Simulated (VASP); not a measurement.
# BaAs2Rh2 (I4/mmm) in VASP: further runs

Aim: see how the results for BaAs2Rh2 move with the level of theory and the settings. Levels: LDA, PBEsol. Tasks: single point.

Everything below comes from runs of VASP 6.6.1. Logs are shortened: lines on timing, memory, paths and dates and some standing lists are left out, and cuts for length are marked.

### Step 1. The cell of the first run

The structure is tetragonal, space group I4/mmm (No. 139). The conventional cell has a = 3.981 Å, b = 3.981 Å, c = 12.705 Å, α = 90.00°, β = 90.00°, γ = 90.00°. Within 4.4 Å of Ba (site symmetry 4/mmm) lie 8 As at 3.34 Å and 8 Rh at 3.75 Å and 4 Ba at 3.98 Å. Within 3.2 Å of As (site symmetry 4mm) lie 4 Rh at 2.42 Å. Rh (site symmetry -4m2) has 4 As at 2.42 Å and 4 Rh at 2.82 Å within 3.2 Å.

### Step 2. Single point, LDA

File INCAR:

```
ALGO = Fast ; EDIFF = 1E-6
ENCUT = 520 ; ISIF = 2
ISMEAR = 0 ; LASPH = T
LCHARG = T ; LELF = T
LREAL = F ; LVHAR = T
LWAVE = F ; NBANDS = 33
NELM = 100 ; PREC = Accurate
SIGMA = 0.1
```

File KPOINTS:

```
k-points
0
Gamma
  10 10 10
```

File POSCAR:

```
BaAs2Rh2
1.0
   -1.9905933907      1.9905933907      6.3525953601
    1.9905933907     -1.9905933907      6.3525953601
    1.9905933907      1.9905933907     -6.3525953601
Ba As Rh
1 2 2
Direct
    0.0000000000      0.0000000000      0.0000000000
    0.3580640761      0.3580640761      0.0000000000
    0.6419359239      0.6419359239      0.0000000000
    0.7500000000      0.2500000000      0.5000000000
    0.2500000000      0.7500000000      0.5000000000
```

Potentials or basis: VASP PAW LDA potentials, release 64 (Ba_sv, As, Rh_pv).

The run is started by

```console
$ cat potpaw_LDA.64/Ba_sv/POTCAR potpaw_LDA.64/As/POTCAR potpaw_LDA.64/Rh_pv/POTCAR > POTCAR
$ mpirun -np 1 vasp_std > vasp.out
```

OUTCAR:

```text
EDIFF = 1E-6
   ENCUT = 520
   ISIF = 2
   ISMEAR = 0
   LASPH = T
   LREAL = F
   NELM = 100
   PREC = Accurate

 ion  position               nearest neighbor table
   1  0.000  0.000  0.000-   2 3.34   3 3.34   3 3.34   3 3.34   3 3.34   2 3.34   2 3.34   2 3.34
                             5 3.75   4 3.75   5 3.75   4 3.75   4 3.75   4 3.75   5 3.75   5 3.75
   2  0.358  0.358  0.000-   4 2.42   5 2.42   5 2.42   4 2.42   1 3.34   1 3.34   1 3.34   1 3.34

   3  0.642  0.642  0.000-   5 2.42   4 2.42   4 2.42   5 2.42   1 3.34   1 3.34   1 3.34   1 3.34

   4  0.750  0.250  0.500-   2 2.42   3 2.42   2 2.42   3 2.42   5 2.82   5 2.82   5 2.82   5 2.82
                             1 3.75   1 3.75   1 3.75   1 3.75
   5  0.250  0.750  0.500-   2 2.42   3 2.42   2 2.42   3 2.42   4 2.82   4 2.82   4 2.82   4 2.82
                             1 3.75   1 3.75   1 3.75   1 3.75

  LATTYP: Found a body centered tetragonal cell.
 ALAT       =     3.9811867814
 C/A-ratio  =     3.1913073708

  Lattice vectors:

 A1 = (  -1.9905933907,   1.9905933907,   6.3525953601)
 A2 = (   1.9905933907,  -1.9905933907,   6.3525953601)
 A3 = (   1.9905933907,   1.9905933907,  -6.3525953601)

Analysis of symmetry for initial positions (statically):
=====================================================================
 Subroutine PRICEL returns:
 Original cell was already a primitive cell.

 Routine SETGRP: Setting up the symmetry group for a
 body centered tetragonal supercell.

 Subroutine GETGRP returns: Found 16 space group operations
 (whereof 16 operations were pure point group operations)
 out of a pool of 16 trial point group operations.

The static configuration has the point symmetry D_4h.

Analysis of symmetry for dynamics (positions and initial velocities):
=====================================================================
 Subroutine PRICEL returns:
 Original cell was already a primitive cell.

 Routine SETGRP: Setting up the symmetry group for a
 body centered tetragonal supercell.

 Subroutine GETGRP returns: Found 16 space group operations
 (whereof 16 operations were pure point group operations)
 out of a pool of 16 trial point group operations.

The dynamic configuration has the point symmetry D_4h.

 Subroutine INISYM returns: Found 16 space group operations
 (whereof 16 operations are pure point group operations),
 and found     1 'primitive' translations

----------------------------------------------------------------------------------------

                                     Primitive cell

  volume of cell :     100.6877

  direct lattice vectors                    reciprocal lattice vectors
    -1.990593391  1.990593391  6.352595360     0.000000000  0.251181383  0.078707988
     1.990593391 -1.990593391  6.352595360     0.251181383  0.000000000  0.078707988
     1.990593391  1.990593391 -6.352595360     0.251181383  0.251181383  0.000000000

  length of vectors
     6.948409307  6.948409307  6.948409307     0.263224304  0.263224304  0.355224118

  position of ions in fractional coordinates (direct lattice)
     0.000000000  0.000000000  0.000000000
     0.358064076  0.358064076  0.000000000
     0.641935924  0.641935924  0.000000000
     0.750000000  0.250000000  0.500000000
     0.250000000  0.750000000  0.500000000

  ion indices of the primitive-cell ions
   primitive index   ion index
                 1           1
                 2           2
                 3           3
                 4           4
                 5           5

----------------------------------------------------------------------------------------

 KPOINTS: k-points

Automatic generation of k-mesh.
 Grid dimensions read from file:
 generate k-points for:   10   10   10

 Generating k-lattice:

  Cartesian coordinates                     Fractional coordinates (reciprocal lattice)
     0.000000000  0.025118138  0.007870799     0.100000000  0.000000000 -0.000000000
     0.025118138  0.000000000  0.007870799     0.000000000  0.100000000 -0.000000000
     0.025118138  0.025118138  0.000000000     0.000000000  0.000000000  0.100000000

  Length of vectors
     0.026322430  0.026322430  0.035522412

  Shift w.r.t. Gamma in fractional coordinates (k-lattice)
     0.000000000  0.000000000  0.000000000

 Subroutine IBZKPT returns following result:
 ===========================================

 Found    102 irreducible k-points:

 Following reciprocal coordinates:
            Coordinates               Weight
  0.000000  0.000000  0.000000      1.000000
  0.100000 -0.000000  0.000000      8.000000
  0.200000 -0.000000  0.000000      8.000000
  0.300000  0.000000 -0.000000      8.000000
  0.400000 -0.000000  0.000000      8.000000
  0.500000  0.000000  0.000000      4.000000
[... 16 lines left out ...]
  0.300000  0.300000 -0.000000      8.000000
  0.400000  0.300000  0.000000     16.000000
 [... further k-points ...]
   k-points           NKPTS =    102   k-points in BZ     NKDIM =    102   number of bands    NBANDS=     33
   number of dos      NEDOS =    301   number of ions     NIONS =      5
   total plane-waves  NPLWV = 157464
   dimension x,y,z NGX =    54 NGY =   54 NGZ =   54
   dimension x,y,z NGXF=   108 NGYF=  108 NGZF=  108
   ions per type =               1   2   2
   NGX,Y,Z   is equivalent  to a cutoff of  12.92, 12.92, 12.92 a.u.
   NGXF,Y,Z  is equivalent  to a cutoff of  25.84, 25.84, 25.84 a.u.
 SYSTEM =  unknown system
   PREC   = accura    normal or accurate (medium, high low for compatibility)
   ISTART =      0    job   : 0-new  1-cont  2-samecut
   ICHARG =      2    charge: 1-file 2-atom 10-const
   ISPIN  =      1    spin polarized calculation?
   LNONCOLLINEAR =      F non collinear calculations
   LSORBIT =      F    spin-orbit coupling
   LASPH  =      T    aspherical Exc in radial PAW
   ENCUT  =  520.0 eV  38.22 Ry    6.18 a.u.  12.92 12.92 12.92*2*pi/ulx,y,z
   NELM   =    100;   NELMIN=  2; NELMDL= -5     # of ELM steps
   EDIFF  = 0.1E-05   stopping-criterion for ELM
   LREAL  =      F    real-space projection
   EDIFFG = 0.1E-04   stopping-criterion for IOM
   NSW    =      0    number of steps for IOM
   IBRION =     -1    ionic relax: 0-MD 1-quasi-New 2-CG
   NFREE  =      0    steps in history (QN), initial steepest desc. (CG)
   ISIF   =      2    stress and relaxation
   ISYM   =      2    0-nonsym 1-usesym 2-fastsym
   POTIM  = 0.5000    time-step for ionic-motion
   TEBEG  =    0.0;   TEEND  =   0.0 temperature during run
   PSTRESS=    0.0 pullay stress
   NELECT =      50.0000    total number of electrons
   NUPDOWN=      -1.0000    fix difference up-down
   EMIN   =  10.00;   EMAX   =-10.00  energy-range for DOS
   EFERMI =   0.00;   METHOD = LEGACY
   ISMEAR =     0;   SIGMA  =   0.10  broadening in eV -4-tet -1-fermi 0-gaus
   EFERMI_NEDOS =   21; number of points for ismear=-14 and -15
   IALGO  =     68    algorithm
   IMIX   =      4    mixing-type and parameters
     AMIX     =   0.40;   BMIX     =  1.00
     AMIX_MAG =   1.60;   BMIX_MAG =  1.00
  volume/ion in A,a.u.               =      20.14       135.89
  Fermi-wavevector in a.u.,A,eV,Ry     =   1.296401  2.449843 22.866711  1.680656
  Thomas-Fermi vector in A             =   2.427860
   LORBIT       =      0    0 simple, 1 ext, 2 COOP (PROOUT), +10 PAW based schemes
   GGA     = CA    functional components
   LHFCALC =     F    Hartree Fock is set to
   AEXX    =    0.0000 exact exchange contribution
   IVDW    =     0    specifies the selected vdW correction
   LEPSILON=     F    determine dielectric tensor
   LRPA    =     F    only Hartree local field effects (RPA)
 non-spin polarized calculation
 RMM-DIIS sequential band-by-band and
 Gauss-broadening in eV      SIGMA  =   0.10
  energy-cutoff  :      520.00
  volume of cell :      100.69
 maximum number of plane-waves:      2748
 NGX is ok and might be reduce to    54
   NGX = 25   NGY = 25   NGZ = 25

 number of electron      49.9999998 magnetization

 Free energy of the ion-electron system (eV)
  ---------------------------------------------------
  ext. energy  EPLUGINS =         0.00000000
  ---------------------------------------------------
  free energy    TOTEN  =       -34.62120155 eV

  energy without entropy =      -34.60230509  energy(sigma->0) =      -34.61175332

 E-fermi :   7.1147     XC(G=0): -11.3263

 val. band max:        7.1111911449   @ k =   0.5000   0.1000   0.0000
 cond. band min:       7.1229538210   @ k =  -0.4000   0.5000   0.2000
 fundamental gap:      0.0117626761
 Fermi energy:         7.1146503484

 k-point     1 :       0.0000    0.0000    0.0000
  band No.  band energies     occupation
      1     -39.7357      2.00000
      2     -39.7357      2.00000
      3     -39.5092      2.00000
      4     -39.5019      2.00000
      5     -39.5019      2.00000
      6     -39.4502      2.00000
[... 25 lines left out ...]
     32      11.9958      0.00000
     33      12.4759      0.00000

 k-point     2 :       0.1000   -0.0000    0.0000
  band No.  band energies     occupation
      1     -39.7306      2.00000
      2     -39.7300      2.00000
      3     -39.5084      2.00000
      4     -39.5077      2.00000
      5     -39.5077      2.00000
      6     -39.4516      2.00000
[... 25 lines left out ...]
     32      11.8766      0.00000
     33      12.1856      0.00000

 k-point     3 :       0.2000   -0.0000    0.0000
  band No.  band energies     occupation
      1     -39.7159      2.00000
      2     -39.7136      2.00000
      3     -39.5269      2.00000
      4     -39.5245      2.00000
      5     -39.5033      2.00000
      6     -39.4556      2.00000
[... 25 lines left out ...]
     32      11.8886      0.00000
     33      12.3825      0.00000

 k-point     4 :       0.3000    0.0000   -0.0000
  band No.  band energies     occupation
      1     -39.6924      2.00000
      2     -39.6879      2.00000
      3     -39.5551      2.00000
      4     -39.5505      2.00000
      5     -39.4966      2.00000
      6     -39.4619      2.00000
[... 25 lines left out ...]
     32      11.8241      0.00000
     33      11.9023      0.00000

 k-point     5 :       0.4000   -0.0000    0.0000
  band No.  band energies     occupation
      1     -39.6617      2.00000
      2     -39.6555      2.00000
      3     -39.5895      2.00000
      4     -39.5833      2.00000
      5     -39.4882      2.00000
      6     -39.4700      2.00000
[... 604 lines left out ...]
 k-point    22 :      -0.2000    0.2000    0.0000
  band No.  band energies     occupation
      1     -39.7480      2.00000
      2     -39.6477      2.00000
      3     -39.5960      2.00000
      4     -39.4986      2.00000
      5     -39.4939      2.00000
      6     -39.4599      2.00000
[... 25 lines left out ...]
     32      11.7368      0.00000
     33      12.3003      0.00000

 k-point    23 :       0.3000    0.3000   -0.0000
  band No.  band energies     occupation
      1     -39.7589      2.00000
      2     -39.6791      2.00000
      3     -39.5681      2.00000
      4     -39.4891      2.00000
      5     -39.4866      2.00000
      6     -39.4686      2.00000
[... 25 lines left out ...]
     32      12.2459      0.00000
     33      12.5858      0.00000

 k-point    24 :       0.4000    0.3000    0.0000
  band No.  band energies     occupation
      1     -39.7574      2.00000
      2     -39.7156      2.00000
      3     -39.5327      2.00000
      4     -39.4898      2.00000
      5     -39.4841      2.00000
      6     -39.4733      2.00000
[... 25 lines left out ...]
     32      12.5444      0.00000
     33      12.7725      0.00000

 [... further k-points ...]

------------------------ aborting loop because EDIFF is reached ----------------------------------------

  FORCE on cell =-STRESS in cart. coord.  units (eV):
  Direction    XX          YY          ZZ          XY          YZ          ZX
  --------------------------------------------------------------------------------------
  -------------------------------------------------------------------------------------
  Total        0.6887073      0.6887073      0.5761039      0.0000000     -0.0000000      0.0000000
  in kB       10.9589507     10.9589507      9.1671665      0.0000000     -0.0000000      0.0000000
  external PRESSURE =      10.3616893 kB  Pullay stress =       0.0000000 kB

 VOLUME and BASIS-vectors are now :
 -----------------------------------------------------------------------------
  energy-cutoff  :      520.00
  volume of cell :      100.69
      direct lattice vectors                 reciprocal lattice vectors
    -1.990593391  1.990593391  6.352595360     0.000000000  0.251181383  0.078707988
     1.990593391 -1.990593391  6.352595360     0.251181383  0.000000000  0.078707988
     1.990593391  1.990593391 -6.352595360     0.251181383  0.251181383  0.000000000

 POSITION                                       TOTAL-FORCE (eV/Angst)
 -----------------------------------------------------------------------------------
      0.00000      0.00000      0.00000         0.000000      0.000000     -0.000000
      0.00000      0.00000      4.54927         0.000000      0.000000      0.022733
      0.00000      0.00000      8.15592        -0.000000     -0.000000     -0.022733
      0.00000      1.99059      3.17630         0.000000      0.000000     -0.000000
      1.99059      0.00000      3.17630         0.000000      0.000000     -0.000000
 -----------------------------------------------------------------------------------
    total drift:                               -0.000000      0.000000     -0.000000

  FREE ENERGIE OF THE ION-ELECTRON SYSTEM (eV)
  ---------------------------------------------------
  free  energy   TOTEN  =       -34.6212015454 eV

  energy  without entropy=      -34.6023050892  energy(sigma->0) =      -34.61175332
```

Run time: 7.9 min. Hardware: 1 thread of Intel Xeon 6975P-C (Granite Rapids), shared host; peak memory 0.54 GiB.

Results:

```
Free energy            : -34.6212 eV
Pressure               : 1.0 GPa
Largest force          : 0.023 eV/Å
Band gap on the k mesh : zero (band 25 reaches 7.54 eV, above the bottom of band 26 at 5.50 eV)
```

Forces on the atoms (eV/Å):
```
Ba   0.000  0.000  0.000
As   0.000  0.000  0.023
As   0.000  0.000 -0.023
Rh   0.000  0.000  0.000
Rh   0.000  0.000  0.000
```

Caveat: spin-orbit coupling is left out, which moves the levels of the heavy elements.

### Step 3. Single point, PBEsol

This run uses another cell than the first one, of 21.54 Å³/atom, 1.070 times its volume.

File INCAR:

```
SYSTEM = BaAs2Rh2
PREC = Accurate
ENCUT = 520
EDIFF = 1E-7
ISMEAR = 0
SIGMA = 0.1
LREAL = .FALSE.
LASPH = .TRUE.
NELM = 60
ALGO = Fast
ISIF = 2
LWAVE = .FALSE.
LCHARG = .TRUE.
GGA = PS
LELF = .TRUE.
LVHAR = .TRUE.
NBANDS = 33
```

File KPOINTS:

```
regular mesh
0
G
  10 10 10
  0 0 0
```

File POSCAR:

```
BaAs2Rh2
1.0
   -2.0306114045      2.0306114045      6.5301503660
    2.0306114045     -2.0306114045      6.5301503660
    2.0306114045      2.0306114045     -6.5301503660
Ba As Rh
1 2 2
Direct
    0.0000000000      0.0000000000      0.0000000000
    0.3549090002      0.3549090002      0.0000000000
    0.6450909998      0.6450909998      0.0000000000
    0.7500000000      0.2500000000      0.5000000000
    0.2500000000      0.7500000000      0.5000000000
```

Potentials or basis: VASP PAW PBE potentials, release 64 (Ba_sv, As, Rh_pv).

The run is started by

```console
$ cat potpaw_PBE.64/Ba_sv/POTCAR potpaw_PBE.64/As/POTCAR potpaw_PBE.64/Rh_pv/POTCAR > POTCAR
$ mpirun -np 1 vasp_std > vasp.out
```

Wall time 9.6 min (1 thread of Intel Xeon 6975P-C (Granite Rapids), shared host); peak memory 0.65 GiB.

Results (log left out):

* Free energy: -32.7371 eV
* Pressure: -2.6 GPa
* Largest force: 0.003 eV/Å
* Band gap on the k mesh: zero (band 25 reaches 6.90 eV, above the bottom of band 26 at 4.92 eV)

Forces on the atoms (eV/Å):
```
Ba   0.000  0.000  0.000
As   0.000  0.000 -0.003
As   0.000  0.000  0.003
Rh   0.000  0.000  0.000
Rh   0.000  0.000  0.000
```

Stress tensor (GPa, compression positive):
```
-2.69  0.00  0.00
 0.00 -2.69  0.00
 0.00  0.00 -2.50
```

Levels at points of the mesh, in eV from the Fermi level:
```tsv
k point	band 21	band 22	band 23	band 24	band 25	band 26	band 27	band 28	band 29	band 30
(0.00, 0.00, 0.00)	-2.18	-1.29	-0.89	-0.89	-0.15	0.15	1.84	2.02	2.29	2.29
(0.50, 0.00, 0.00)	-2.71	-2.70	-2.32	-2.14	0.25	0.52	0.82	1.71	2.31	2.77
(0.50, 0.50, 0.00)	-3.05	-1.96	-1.85	-1.77	-1.77	-1.30	0.18	0.36	3.23	4.02
(0.50, 0.50, 0.50)	-1.29	-1.22	-0.75	-0.55	-0.55	-0.15	0.79	2.00	2.00	3.33
```

Caveat: the PAW data sets were made with another functional, which shifts forces and pressure a little; spin-orbit coupling is left out, which moves the levels of the heavy elements.
